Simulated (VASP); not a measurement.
# KNaICl (P4/mmm) in VASP: single point with r2SCAN

Aim: the single point of KNaICl with r2SCAN.

Program: VASP 6.6.1. These are calculated values, not measurements. Logs are shortened: lines on timing, memory, paths and dates and some standing lists are left out, and cuts for length are marked.

## 1. The cell of the first run

It takes space group P4/mmm (No. 123, tetragonal). Conventional cell: a = 4.459 Å, b = 4.459 Å, c = 6.746 Å, α = 90.00°, β = 90.00°, γ = 90.00°. Within 4.1 Å of K (site symmetry 4/mmm) lie 4 Cl at 3.15 Å and 2 I at 3.37 Å. Na (site symmetry 4/mmm) has 4 I at 3.15 Å and 2 Cl at 3.37 Å within 4.1 Å. Within 4.1 Å of I (site symmetry 4/mmm) lie 4 Na at 3.15 Å and 2 K at 3.37 Å. Within 4.1 Å of Cl (site symmetry 4/mmm) lie 4 K at 3.15 Å and 2 Na at 3.37 Å.

## 2. Single point, r2SCAN

File POSCAR:

```
KNaICl
1.0
    4.4586802579      0.0000000000      0.0000000000
    0.0000000000      4.4586802579      0.0000000000
    0.0000000000      0.0000000000      6.7455792990
K Na I Cl
1 1 1 1
Direct
    0.5000000000      0.5000000000      0.5000000000
    0.0000000000      0.0000000000      0.0000000000
    0.5000000000      0.5000000000      0.0000000000
    0.0000000000      0.0000000000      0.5000000000
```

File INCAR.step1:

```
PREC = Accurate ; ENCUT = 520
ISMEAR = 0 ; SIGMA = 0.01
LREAL = F ; LASPH = T
NELM = 60 ; NBANDS = 23
GGA = PE ; ALGO = Normal
EDIFF = 1E-4 ; LWAVE = T
LCHARG = F
```

File INCAR.step2:

```
PREC = Accurate ; ENCUT = 520
EDIFF = 1E-6 ; ISMEAR = 0
SIGMA = 0.01 ; LREAL = F
LASPH = T ; NELM = 60
ALGO = Normal ; ISIF = 2
LWAVE = F ; LCHARG = T
METAGGA = R2SCAN ; LMIXTAU = T
LELF = T ; LVHAR = T
NBANDS = 23 ; ISTART = 1
```

File KPOINTS:

```
Automatic mesh
0
Gamma
  6 6 4
```

Potentials or basis: VASP PAW PBE potentials, release 64 (K_sv, Na_pv, I, Cl).

Launch:

```console
> cat potpaw_PBE.64/K_sv/POTCAR potpaw_PBE.64/Na_pv/POTCAR potpaw_PBE.64/I/POTCAR potpaw_PBE.64/Cl/POTCAR > POTCAR
> cp INCAR.step1 INCAR
> mpirun -np 1 vasp_std > vasp.out
> cp INCAR.step2 INCAR
> mpirun -np 1 vasp_std > vasp.out
```

OUTCAR:

```text
PREC = Accurate
   ENCUT = 520
   EDIFF = 1E-6
   ISMEAR = 0
   LREAL = F
   LASPH = T
   NELM = 60
   ISIF = 2
   METAGGA = R2SCAN
   ISTART = 1

 ion  position               nearest neighbor table
   1  0.500  0.500  0.500-   4 3.15   4 3.15   4 3.15   4 3.15   3 3.37   3 3.37
   2  0.000  0.000  0.000-   3 3.15   3 3.15   3 3.15   3 3.15
   3  0.500  0.500  0.000-   2 3.15   2 3.15   2 3.15   2 3.15   1 3.37   1 3.37
   4  0.000  0.000  0.500-   1 3.15   1 3.15   1 3.15   1 3.15

  LATTYP: Found a simple tetragonal cell.
 ALAT       =     4.4586802579
 C/A-ratio  =     1.5129094057

  Lattice vectors:

 A1 = (   4.4586802579,   0.0000000000,   0.0000000000)
 A2 = (   0.0000000000,   4.4586802579,   0.0000000000)
 A3 = (   0.0000000000,   0.0000000000,   6.7455792990)

Analysis of symmetry for initial positions (statically):
=====================================================================
 Subroutine PRICEL returns:
 Original cell was already a primitive cell.

 Routine SETGRP: Setting up the symmetry group for a
 simple tetragonal supercell.

 Subroutine GETGRP returns: Found 16 space group operations
 (whereof 16 operations were pure point group operations)
 out of a pool of 16 trial point group operations.

The static configuration has the point symmetry D_4h.

Analysis of symmetry for dynamics (positions and initial velocities):
=====================================================================
 Subroutine PRICEL returns:
 Original cell was already a primitive cell.

 Routine SETGRP: Setting up the symmetry group for a
 simple tetragonal supercell.

 Subroutine GETGRP returns: Found 16 space group operations
 (whereof 16 operations were pure point group operations)
 out of a pool of 16 trial point group operations.

The dynamic configuration has the point symmetry D_4h.

 Subroutine INISYM returns: Found 16 space group operations
 (whereof 16 operations are pure point group operations),
 and found     1 'primitive' translations

----------------------------------------------------------------------------------------

                                     Primitive cell

  volume of cell :     134.1010

  direct lattice vectors                    reciprocal lattice vectors
     4.458680258  0.000000000  0.000000000     0.224281613  0.000000000  0.000000000
     0.000000000  4.458680258  0.000000000     0.000000000  0.224281613  0.000000000
     0.000000000  0.000000000  6.745579299     0.000000000  0.000000000  0.148245237

  length of vectors
     4.458680258  4.458680258  6.745579299     0.224281613  0.224281613  0.148245237

  position of ions in fractional coordinates (direct lattice)
     0.500000000  0.500000000  0.500000000
     0.000000000  0.000000000  0.000000000
     0.500000000  0.500000000  0.000000000
     0.000000000  0.000000000  0.500000000

  ion indices of the primitive-cell ions
   primitive index   ion index
                 1           1
                 2           2
                 3           3
                 4           4

----------------------------------------------------------------------------------------

 KPOINTS: Automatic mesh

Automatic generation of k-mesh.
 Grid dimensions read from file:
 generate k-points for:    6    6    4

 Generating k-lattice:

  Cartesian coordinates                     Fractional coordinates (reciprocal lattice)
     0.037380269  0.000000000  0.000000000     0.166666667  0.000000000  0.000000000
     0.000000000  0.037380269  0.000000000     0.000000000  0.166666667  0.000000000
     0.000000000  0.000000000  0.037061309     0.000000000  0.000000000  0.250000000

  Length of vectors
     0.037380269  0.037380269  0.037061309

  Shift w.r.t. Gamma in fractional coordinates (k-lattice)
     0.000000000  0.000000000  0.000000000

 Subroutine IBZKPT returns following result:
 ===========================================

 Found     30 irreducible k-points:

 Following reciprocal coordinates:
            Coordinates               Weight
  0.000000  0.000000  0.000000      1.000000
  0.166667  0.000000  0.000000      4.000000
  0.333333  0.000000  0.000000      4.000000
  0.500000  0.000000  0.000000      2.000000
  0.166667  0.166667  0.000000      4.000000
  0.333333  0.166667  0.000000      8.000000
[... 16 lines left out ...]
  0.333333  0.000000  0.500000      4.000000
  0.500000  0.000000  0.500000      2.000000
 [... further k-points ...]
   k-points           NKPTS =     30   k-points in BZ     NKDIM =     30   number of bands    NBANDS=     23
   number of dos      NEDOS =    301   number of ions     NIONS =      4
   total plane-waves  NPLWV =  64800
   dimension x,y,z NGX =    36 NGY =   36 NGZ =   50
   dimension x,y,z NGXF=    72 NGYF=   72 NGZF=  100
   ions per type =               1   1   1   1
   NGX,Y,Z   is equivalent  to a cutoff of  13.42, 13.42, 12.32 a.u.
   NGXF,Y,Z  is equivalent  to a cutoff of  26.85, 26.85, 24.65 a.u.
 SYSTEM =  unknown system
   PREC   = accura    normal or accurate (medium, high low for compatibility)
   ISTART =      1    job   : 0-new  1-cont  2-samecut
   ICHARG =      0    charge: 1-file 2-atom 10-const
   ISPIN  =      1    spin polarized calculation?
   LNONCOLLINEAR =      F non collinear calculations
   LSORBIT =      F    spin-orbit coupling
   LASPH  =      T    aspherical Exc in radial PAW
   ENCUT  =  520.0 eV  38.22 Ry    6.18 a.u.   8.29  8.29 12.54*2*pi/ulx,y,z
   NELM   =     60;   NELMIN=  2; NELMDL=  0     # of ELM steps
   EDIFF  = 0.1E-05   stopping-criterion for ELM
   LREAL  =      F    real-space projection
   EDIFFG = 0.1E-04   stopping-criterion for IOM
   NSW    =      0    number of steps for IOM
   IBRION =     -1    ionic relax: 0-MD 1-quasi-New 2-CG
   NFREE  =      0    steps in history (QN), initial steepest desc. (CG)
   ISIF   =      2    stress and relaxation
   ISYM   =      2    0-nonsym 1-usesym 2-fastsym
   POTIM  = 0.5000    time-step for ionic-motion
   TEBEG  =    0.0;   TEEND  =   0.0 temperature during run
   PSTRESS=    0.0 pullay stress
   NELECT =      30.0000    total number of electrons
   NUPDOWN=      -1.0000    fix difference up-down
   EMIN   =  10.00;   EMAX   =-10.00  energy-range for DOS
   EFERMI =   0.00;   METHOD = LEGACY
   ISMEAR =     0;   SIGMA  =   0.01  broadening in eV -4-tet -1-fermi 0-gaus
   EFERMI_NEDOS =   21; number of points for ismear=-14 and -15
   IALGO  =     38    algorithm
   IMIX   =      4    mixing-type and parameters
     AMIX     =   0.40;   BMIX     =  1.00
     AMIX_MAG =   1.60;   BMIX_MAG =  1.00
  volume/ion in A,a.u.               =      33.53       226.24
  Fermi-wavevector in a.u.,A,eV,Ry     =   0.993813  1.878034 13.437985  0.987664
  Thomas-Fermi vector in A             =   2.125721
   LORBIT       =      0    0 simple, 1 ext, 2 COOP (PROOUT), +10 PAW based schemes
   METAGGA = R2SCAN    functional components
   LHFCALC =     F    Hartree Fock is set to
   AEXX    =    0.0000 exact exchange contribution
   IVDW    =     0    specifies the selected vdW correction
   LEPSILON=     F    determine dielectric tensor
   LRPA    =     F    only Hartree local field effects (RPA)
 non-spin polarized calculation
 Gauss-broadening in eV      SIGMA  =   0.01
  energy-cutoff  :      520.00
  volume of cell :      134.10
 maximum number of plane-waves:      3650
 NGX is ok and might be reduce to    36
   NGX = 17   NGY = 17   NGZ = 25

 number of electron      29.9999996 magnetization

 Free energy of the ion-electron system (eV)
  ---------------------------------------------------
  ext. energy  EPLUGINS =         0.00000000
  ---------------------------------------------------
  free energy    TOTEN  =       -47.41441564 eV

  energy without entropy =      -47.41441564  energy(sigma->0) =      -47.41441564

 E-fermi :  -0.7791     XC(G=0):  -7.8681

 val. band max:       -0.9225532478   @ k =   0.5000   0.0000   0.0000
 cond. band min:       3.8853820012   @ k =   0.0000   0.0000   0.0000
 fundamental gap:      4.8079352489
 Fermi energy:        -0.7791270563

 k-point     1 :       0.0000    0.0000    0.0000
  band No.  band energies     occupation
      1     -29.7340      2.00000
      2     -23.9419      2.00000
      3     -23.9419      2.00000
      4     -23.9396      2.00000
      5     -13.8625      2.00000
      6     -12.5577      2.00000
[... 15 lines left out ...]
     22       8.3892      0.00000
     23       8.7755      0.00000

 k-point     2 :       0.1667    0.0000    0.0000
  band No.  band energies     occupation
      1     -29.7331      2.00000
      2     -23.9429      2.00000
      3     -23.9417      2.00000
      4     -23.9395      2.00000
      5     -13.9040      2.00000
      6     -12.5556      2.00000
[... 15 lines left out ...]
     22       8.5848      0.00000
     23       8.8283      0.00000

 k-point     3 :       0.3333    0.0000    0.0000
  band No.  band energies     occupation
      1     -29.7314      2.00000
      2     -23.9449      2.00000
      3     -23.9413      2.00000
      4     -23.9394      2.00000
      5     -13.9803      2.00000
      6     -12.5512      2.00000
[... 15 lines left out ...]
     22       8.5938      0.00000
     23       8.6136      0.00000
[... 495 lines left out ...]
 k-point    23 :       0.3333    0.0000    0.5000
  band No.  band energies     occupation
      1     -29.7314      2.00000
      2     -23.9449      2.00000
      3     -23.9414      2.00000
      4     -23.9395      2.00000
      5     -13.9783      2.00000
      6     -12.6985      2.00000
[... 15 lines left out ...]
     22       8.8734      0.00000
     23       9.2990      0.00000

 k-point    24 :       0.5000    0.0000    0.5000
  band No.  band energies     occupation
      1     -29.7305      2.00000
      2     -23.9459      2.00000
      3     -23.9412      2.00000
      4     -23.9394      2.00000
      5     -14.0142      2.00000
      6     -12.6900      2.00000
[... 15 lines left out ...]
     22       9.3313      0.00000
     23       9.4879      0.00000

 [... further k-points ...]

------------------------ aborting loop because EDIFF is reached ----------------------------------------

  FORCE on cell =-STRESS in cart. coord.  units (eV):
  Direction    XX          YY          ZZ          XY          YZ          ZX
  --------------------------------------------------------------------------------------
  -------------------------------------------------------------------------------------
  Total       -0.0337173     -0.0337173     -0.0462799      0.0000000      0.0000000     -0.0000000
  in kB       -0.4028391     -0.4028391     -0.5529315      0.0000000      0.0000000     -0.0000000
  external PRESSURE =      -0.4528699 kB  Pullay stress =       0.0000000 kB

 VOLUME and BASIS-vectors are now :
 -----------------------------------------------------------------------------
  energy-cutoff  :      520.00
  volume of cell :      134.10
      direct lattice vectors                 reciprocal lattice vectors
     4.458680258  0.000000000  0.000000000     0.224281613  0.000000000  0.000000000
     0.000000000  4.458680258  0.000000000     0.000000000  0.224281613  0.000000000
     0.000000000  0.000000000  6.745579299     0.000000000  0.000000000  0.148245237

 POSITION                                       TOTAL-FORCE (eV/Angst)
 -----------------------------------------------------------------------------------
      2.22934      2.22934      3.37279         0.000000      0.000000      0.000000
      0.00000      0.00000      0.00000         0.000000      0.000000      0.000000
      2.22934      2.22934      0.00000         0.000000      0.000000      0.000000
      0.00000      0.00000      3.37279         0.000000      0.000000      0.000000
 -----------------------------------------------------------------------------------
    total drift:                                0.000000      0.000000      0.000000

  FREE ENERGIE OF THE ION-ELECTRON SYSTEM (eV)
  ---------------------------------------------------
  free  energy   TOTEN  =       -47.4144156423 eV

  energy  without entropy=      -47.4144156423  energy(sigma->0) =      -47.41441564
```

Run time: 6.4 min. Hardware: 1 thread of Intel Xeon 8259CL, shared host; peak memory 0.32 GiB.

What came out:

```yaml
Free_energy: -47.4144 eV
Pressure: 0.0 GPa
Band_gap_on_the_k_mesh: 4.81 eV (least direct gap 4.84 eV)
```

Levels at points of the mesh, in eV from the valence-band top:
| k point | band 11 | band 12 | band 13 | band 14 | band 15 | band 16 | band 17 | band 18 | band 19 | band 20 |
| --- | --- | --- | --- | --- | --- | --- | --- | --- | --- | --- |
| (0.00, 0.00, 0.00) | -0.52 | -0.52 | -0.08 | -0.04 | -0.04 | 4.81 | 6.56 | 7.06 | 8.39 | 8.65 |
| (0.50, 0.00, 0.00) | -1.14 | -0.84 | -0.64 | -0.41 | 0.00 | 6.94 | 6.96 | 7.88 | 8.33 | 9.21 |
| (0.50, 0.50, 0.00) | -1.39 | -0.71 | -0.64 | -0.64 | -0.18 | 5.61 | 6.38 | 6.38 | 8.34 | 10.50 |
| (0.00, 0.00, 0.50) | -0.89 | -0.45 | -0.45 | -0.13 | -0.13 | 5.81 | 6.91 | 7.18 | 7.31 | 9.47 |
| (0.50, 0.00, 0.50) | -1.37 | -0.64 | -0.50 | -0.42 | -0.01 | 6.22 | 6.71 | 8.96 | 9.04 | 9.33 |
| (0.50, 0.50, 0.50) | -1.28 | -0.81 | -0.81 | -0.76 | -0.49 | 6.23 | 7.77 | 7.77 | 8.24 | 8.24 |

Caveat: the PAW data sets were made with another functional, which shifts forces and pressure a little; spin-orbit coupling is left out, which moves the levels of the heavy elements. A k mesh can miss the band edges.
